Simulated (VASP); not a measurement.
# Al5CuSe8 (F-43m) in VASP: electric field gradients with r2SCAN

Aim: the electric field gradients of Al5CuSe8 with r2SCAN.

Everything below comes from runs of VASP 6.6.1. Logs are shortened: lines on timing, memory, paths and dates and some standing lists are left out, and cuts for length are marked.

### Step 1. The cell of the first run

It takes space group F-43m (No. 216, cubic). The conventional cell has a = 10.540 Å, b = 10.540 Å, c = 10.540 Å, α = 90.00°, β = 90.00°, γ = 90.00°. Al (site symmetry -43m) has 4 Se at 2.44 Å within 3.2 Å. Al (site symmetry 3m) has 6 Se at 2.50 to 2.63 Å within 3.3 Å. Within 3.2 Å of Cu (site symmetry -43m) lie 4 Se at 2.39 Å. Within 3.2 Å of Se (site symmetry 3m) lie 4 Al at 2.44 to 2.63 Å. Se (site symmetry 3m) has 1 Cu at 2.39 Å and 3 Al at 2.50 Å within 3.2 Å.

### Step 2. Electric field gradients, r2SCAN

Contents of POSCAR:

```
Al5CuSe8
1.0
    0.0000000000      5.2700636168      5.2700636168
    5.2700636168      0.0000000000      5.2700636168
    5.2700636168      5.2700636168      0.0000000000
Al Cu Se
5 1 8
Direct
    0.7500000000      0.7500000000      0.7500000000
    0.6037859400      0.1320713533      0.1320713533
    0.1320713533      0.6037859400      0.1320713533
    0.1320713533      0.1320713533      0.1320713533
    0.1320713533      0.1320713533      0.6037859400
    0.5000000000      0.5000000000      0.5000000000
    0.8836527800      0.8836527800      0.3490416600
    0.8836527800      0.8836527800      0.8836527800
    0.8836527800      0.3490416600      0.8836527800
    0.3490416600      0.8836527800      0.8836527800
    0.8933284700      0.3688905100      0.3688905100
    0.3688905100      0.8933284700      0.3688905100
    0.3688905100      0.3688905100      0.3688905100
    0.3688905100      0.3688905100      0.8933284700
```

Contents of INCAR.step1:

```
ALGO = Normal
EDIFF = 1E-4
ENCUT = 520
GGA = PE
ISMEAR = -1
LASPH = T
LCHARG = F
LREAL = F
LWAVE = T
NBANDS = 50
NELM = 100
PREC = Accurate
SIGMA = 0.02
```

Contents of INCAR.step2:

```
ALGO = Normal
EDIFF = 1E-8
ENCUT = 520
ISIF = 2
ISMEAR = -1
ISTART = 1
LASPH = T
LCHARG = F
LEFG = T
LMIXTAU = T
LREAL = F
LWAVE = F
METAGGA = R2SCAN
NBANDS = 50
NELM = 100
PREC = Accurate
SIGMA = 0.02
```

Contents of KPOINTS:

```
k-points
0
Gamma
  5 5 5
```

Potentials or basis: VASP PAW PBE potentials, release 64 (Al, Cu, Se).

Launch:

```bash
$ cat potpaw_PBE.64/Al/POTCAR potpaw_PBE.64/Cu/POTCAR potpaw_PBE.64/Se/POTCAR > POTCAR
$ cp INCAR.step1 INCAR
$ mpirun -np 1 vasp_std > vasp.out
$ cp INCAR.step2 INCAR
$ mpirun -np 1 vasp_std > vasp.out
```

OUTCAR:

```text
EDIFF = 1E-8
   ENCUT = 520
   ISIF = 2
   ISMEAR = -1
   ISTART = 1
   LASPH = T
   LREAL = F
   METAGGA = R2SCAN
   NELM = 100
   PREC = Accurate

 ion  position               nearest neighbor table
   1  0.750  0.750  0.750-   8 2.44   7 2.44   9 2.44  10 2.44
   2  0.604  0.132  0.132-  12 2.50  14 2.50  13 2.50   8 2.63   9 2.63   7 2.63
   3  0.132  0.604  0.132-  11 2.50  14 2.50  13 2.50   8 2.63  10 2.63   7 2.63
   4  0.132  0.132  0.132-  11 2.50  12 2.50  14 2.50   7 2.63   9 2.63  10 2.63
   5  0.132  0.132  0.604-  11 2.50  12 2.50  13 2.50   8 2.63  10 2.63   9 2.63
   6  0.500  0.500  0.500-  13 2.39  12 2.39  11 2.39  14 2.39
   7  0.884  0.884  0.349-   1 2.44   4 2.63   3 2.63   2 2.63
   8  0.884  0.884  0.884-   1 2.44   2 2.63   3 2.63   5 2.63
   9  0.884  0.349  0.884-   1 2.44   4 2.63   2 2.63   5 2.63
  10  0.349  0.884  0.884-   1 2.44   4 2.63   3 2.63   5 2.63
  11  0.893  0.369  0.369-   6 2.39   5 2.50   3 2.50   4 2.50
  12  0.369  0.893  0.369-   6 2.39   5 2.50   2 2.50   4 2.50
  13  0.369  0.369  0.369-   6 2.39   3 2.50   5 2.50   2 2.50
  14  0.369  0.369  0.893-   6 2.39   3 2.50   2 2.50   4 2.50

  LATTYP: Found a face centered cubic cell.
 ALAT       =    10.5401272336

  Lattice vectors:

 A1 = (   0.0000000000,   5.2700636168,   5.2700636168)
 A2 = (   5.2700636168,   0.0000000000,   5.2700636168)
 A3 = (   5.2700636168,   5.2700636168,   0.0000000000)

Analysis of symmetry for initial positions (statically):
=====================================================================
 Subroutine PRICEL returns:
 Original cell was already a primitive cell.

 Routine SETGRP: Setting up the symmetry group for a
 face centered cubic supercell.

 Subroutine GETGRP returns: Found 24 space group operations
 (whereof 24 operations were pure point group operations)
 out of a pool of 48 trial point group operations.

The static configuration has the point symmetry T_d .

Analysis of symmetry for dynamics (positions and initial velocities):
=====================================================================
 Subroutine PRICEL returns:
 Original cell was already a primitive cell.

 Routine SETGRP: Setting up the symmetry group for a
 face centered cubic supercell.

 Subroutine GETGRP returns: Found 24 space group operations
 (whereof 24 operations were pure point group operations)
 out of a pool of 48 trial point group operations.

The dynamic configuration has the point symmetry T_d .

 Subroutine INISYM returns: Found 24 space group operations
 (whereof 24 operations are pure point group operations),
 and found     1 'primitive' translations

----------------------------------------------------------------------------------------

                                     Primitive cell

  volume of cell :     292.7370

  direct lattice vectors                    reciprocal lattice vectors
     0.000000000  5.270063617  5.270063617    -0.094875515  0.094875515  0.094875515
     5.270063617  0.000000000  5.270063617     0.094875515 -0.094875515  0.094875515
     5.270063617  5.270063617  0.000000000     0.094875515  0.094875515 -0.094875515

  length of vectors
     7.452995441  7.452995441  7.452995441     0.164329212  0.164329212  0.164329212

  position of ions in fractional coordinates (direct lattice)
     0.750000000  0.750000000  0.750000000
     0.603785940  0.132071353  0.132071353
     0.132071353  0.603785940  0.132071353
     0.132071353  0.132071353  0.132071353
     0.132071353  0.132071353  0.603785940
     0.500000000  0.500000000  0.500000000
     0.883652780  0.883652780  0.349041660
     0.883652780  0.883652780  0.883652780
     0.883652780  0.349041660  0.883652780
     0.349041660  0.883652780  0.883652780
     0.893328470  0.368890510  0.368890510
     0.368890510  0.893328470  0.368890510
     0.368890510  0.368890510  0.368890510
     0.368890510  0.368890510  0.893328470

  ion indices of the primitive-cell ions
   primitive index   ion index
                 1           1
[... 102 lines left out ...]
  energy-cutoff  :      520.00
  volume of cell :      292.74
 maximum number of plane-waves:      7912
   NGX = 27   NGY = 27   NGZ = 27

 number of electron      74.0000017 magnetization

 Free energy of the ion-electron system (eV)
  ---------------------------------------------------
  ext. energy  EPLUGINS =         0.00000000
  ---------------------------------------------------
  free energy    TOTEN  =      -171.69535564 eV

  energy without entropy =     -171.69535564  energy(sigma->0) =     -171.69535564

 E-fermi :   4.9429     XC(G=0): -10.0542

 val. band max:        4.4885048109   @ k =  -0.2000   0.2000   0.0000
 cond. band min:       5.6072482744   @ k =   0.0000   0.0000   0.0000
 fundamental gap:      1.1187434635
 Fermi energy:         4.9428884113

 k-point     1 :       0.0000    0.0000    0.0000
  band No.  band energies     occupation
      1     -10.5589      2.00000
      2      -9.1934      2.00000
      3      -8.9254      2.00000
      4      -8.9254      2.00000
      5      -8.9254      2.00000
      6      -8.4349      2.00000
[... 509 lines left out ...]
     48      10.2626      0.00000
     49      10.4243      0.00000
 [bands above 49 left out]

------------------------ aborting loop because EDIFF is reached ----------------------------------------

  FORCE on cell =-STRESS in cart. coord.  units (eV):
  Direction    XX          YY          ZZ          XY          YZ          ZX
  --------------------------------------------------------------------------------------
  -------------------------------------------------------------------------------------
  Total       -0.0894814     -0.0894814     -0.0894814      0.0000000      0.0000000     -0.0000000
  in kB       -0.4897400     -0.4897400     -0.4897400      0.0000000      0.0000000     -0.0000000
  external PRESSURE =      -0.4897400 kB  Pullay stress =       0.0000000 kB

 VOLUME and BASIS-vectors are now :
 -----------------------------------------------------------------------------
  energy-cutoff  :      520.00
  volume of cell :      292.74
      direct lattice vectors                 reciprocal lattice vectors
     0.000000000  5.270063617  5.270063617    -0.094875515  0.094875515  0.094875515
     5.270063617  0.000000000  5.270063617     0.094875515 -0.094875515  0.094875515
     5.270063617  5.270063617  0.000000000     0.094875515  0.094875515 -0.094875515

 POSITION                                       TOTAL-FORCE (eV/Angst)
 -----------------------------------------------------------------------------------
      7.90510      7.90510      7.90510         0.000000      0.000000     -0.000000
      1.39205      3.87801      3.87801        -0.004367      0.004367      0.004367
      3.87801      1.39205      3.87801         0.004367     -0.004367      0.004367
      1.39205      1.39205      1.39205        -0.004367     -0.004367     -0.004367
      3.87801      3.87801      1.39205         0.004367      0.004367     -0.004367
      5.27006      5.27006      5.27006         0.000000      0.000000     -0.000000
      6.49638      6.49638      9.31381         0.018334      0.018334     -0.018334
      9.31381      9.31381      9.31381        -0.018334     -0.018334     -0.018334
      6.49638      9.31381      6.49638         0.018334     -0.018334      0.018334
      9.31381      6.49638      6.49638        -0.018334      0.018334      0.018334
      3.88815      6.65197      6.65197        -0.010691      0.010691      0.010691
      6.65197      3.88815      6.65197         0.010691     -0.010691      0.010691
      3.88815      3.88815      3.88815        -0.010691     -0.010691     -0.010691
      6.65197      6.65197      3.88815         0.010691      0.010691     -0.010691
 -----------------------------------------------------------------------------------
    total drift:                               -0.000023     -0.000023     -0.000023

  FREE ENERGIE OF THE ION-ELECTRON SYSTEM (eV)
  ---------------------------------------------------
  free  energy   TOTEN  =      -171.6953556395 eV

  energy  without entropy=     -171.6953556395  energy(sigma->0) =     -171.69535564

 Electric field gradients (V/A^2)
---------------------------------------------------------------------
 ion       V_xx      V_yy      V_zz      V_xy      V_xz      V_yz
---------------------------------------------------------------------
   1      -0.000     0.000    -0.000     0.000     0.000     0.000
   2      -0.000     0.000     0.000    -0.804    -0.804     0.804
   3       0.000    -0.000     0.000    -0.804     0.804    -0.804
   4      -0.000    -0.000     0.000     0.804     0.804     0.804
   5       0.000     0.000    -0.000     0.804    -0.804    -0.804
   6       0.000    -0.000     0.000     0.001     0.001     0.001
   7       0.000     0.000    -0.000    63.933   -63.934   -63.934
   8      -0.000     0.000    -0.000    63.934    63.934    63.934
   9       0.000    -0.000     0.000   -63.934    63.933   -63.934
  10      -0.000     0.000     0.000   -63.934   -63.934    63.933
  11       0.000    -0.000    -0.000     0.739     0.739    -0.739
  12      -0.000     0.000    -0.000     0.739    -0.739     0.739
  13      -0.000     0.000     0.000    -0.739    -0.739    -0.739
  14      -0.000    -0.000     0.000    -0.739     0.739     0.739
---------------------------------------------------------------------

 Electric field gradients after diagonalization (V/A^2)
 (convention: |V_zz| > |V_xx| > |V_yy|)
----------------------------------------------------------------------
 ion       V_xx      V_yy      V_zz     asymmetry (V_yy - V_xx)/ V_zz
----------------------------------------------------------------------
   1      -0.000    -0.000     0.000       0.000
   2      -0.804    -0.804     1.609       0.000
   3      -0.804    -0.804     1.609       0.000
   4      -0.804    -0.804     1.609       0.000
   5      -0.804    -0.804     1.609       0.000
   6      -0.001    -0.001     0.002       0.000
   7     -63.934   -63.933   127.867       0.000
   8     -63.934   -63.934   127.867       0.000
   9     -63.934   -63.933   127.867       0.000
  10     -63.934   -63.933   127.867       0.000
  11       0.740     0.739    -1.479       0.000
  12       0.740     0.739    -1.479       0.000
  13       0.739     0.739    -1.479       0.000
  14       0.740     0.739    -1.479       0.000
----------------------------------------------------------------------

           NMR quadrupolar parameters

 Cq : quadrupolar parameter    Cq=e*Q*V_zz/h
 eta: asymmetry parameters     (V_yy - V_xx)/ V_zz
 Q  : nuclear electric quadrupole moment in mb (millibarn)
----------------------------------------------------------------------
 ion       Cq(MHz)       eta       Q (mb)
----------------------------------------------------------------------
   1       0.000       0.000       1.000
   2       0.004       0.000       1.000
   3       0.004       0.000       1.000
   4       0.004       0.000       1.000
   5       0.004       0.000       1.000
   6       0.000       0.000       1.000
   7       0.309       0.000       1.000
   8       0.309       0.000       1.000
   9       0.309       0.000       1.000
  10       0.309       0.000       1.000
  11      -0.004       0.000       1.000
  12      -0.004       0.000       1.000
  13      -0.004       0.000       1.000
  14      -0.004       0.000       1.000
----------------------------------------------------------------------
```

It took 9.4 min on 1 thread of Intel Xeon 6975P-C (Granite Rapids), shared host; peak memory 0.52 GiB.

Results:

- Free energy: -171.6954 eV
- Pressure: 0.0 GPa
- Largest force: 0.032 eV/Å
- Band gap on the k mesh: 1.12 eV (least direct gap 1.19 eV)
- Largest electric field gradient by atom: Al -0.0, +1.6 (each value once); Cu +0.0; Se +127.9, -1.5 (each value once) V/Å²

Forces on the atoms (eV/Å):
```
Al   0.000  0.000  0.000
Al  -0.004  0.004  0.004
Al   0.004 -0.004  0.004
Al  -0.004 -0.004 -0.004
Al   0.004  0.004 -0.004
Cu   0.000  0.000  0.000
Se   0.018  0.018 -0.018
Se  -0.018 -0.018 -0.018
Se   0.018 -0.018  0.018
Se  -0.018  0.018  0.018
Se  -0.011  0.011  0.011
Se   0.011 -0.011  0.011
Se  -0.011 -0.011 -0.011
Se   0.011  0.011 -0.011
```

Electric field gradients, principal values (V/Å²):
```tsv
atom	least	middle	greatest (by size)
1 Al	0.000	0.000	0.000
2 Al	-0.804	-0.804	1.609
3 Al	-0.804	-0.804	1.609
4 Al	-0.804	-0.804	1.609
5 Al	-0.804	-0.804	1.609
6 Cu	-0.001	-0.001	0.002
7 Se	-63.933	-63.934	127.867
8 Se	-63.934	-63.934	127.867
9 Se	-63.933	-63.934	127.867
10 Se	-63.933	-63.934	127.867
11 Se	0.739	0.740	-1.479
12 Se	0.739	0.740	-1.479
13 Se	0.739	0.739	-1.479
14 Se	0.739	0.740	-1.479
```

Caveat: without QUAD_EFG the Cq values of the log hold for a quadrupole moment of 1 mb, not for the nuclei; the PAW data sets were made with another functional, which shifts forces and pressure a little; an odd mesh through Γ misses points on the zone boundary, where band edges can lie.
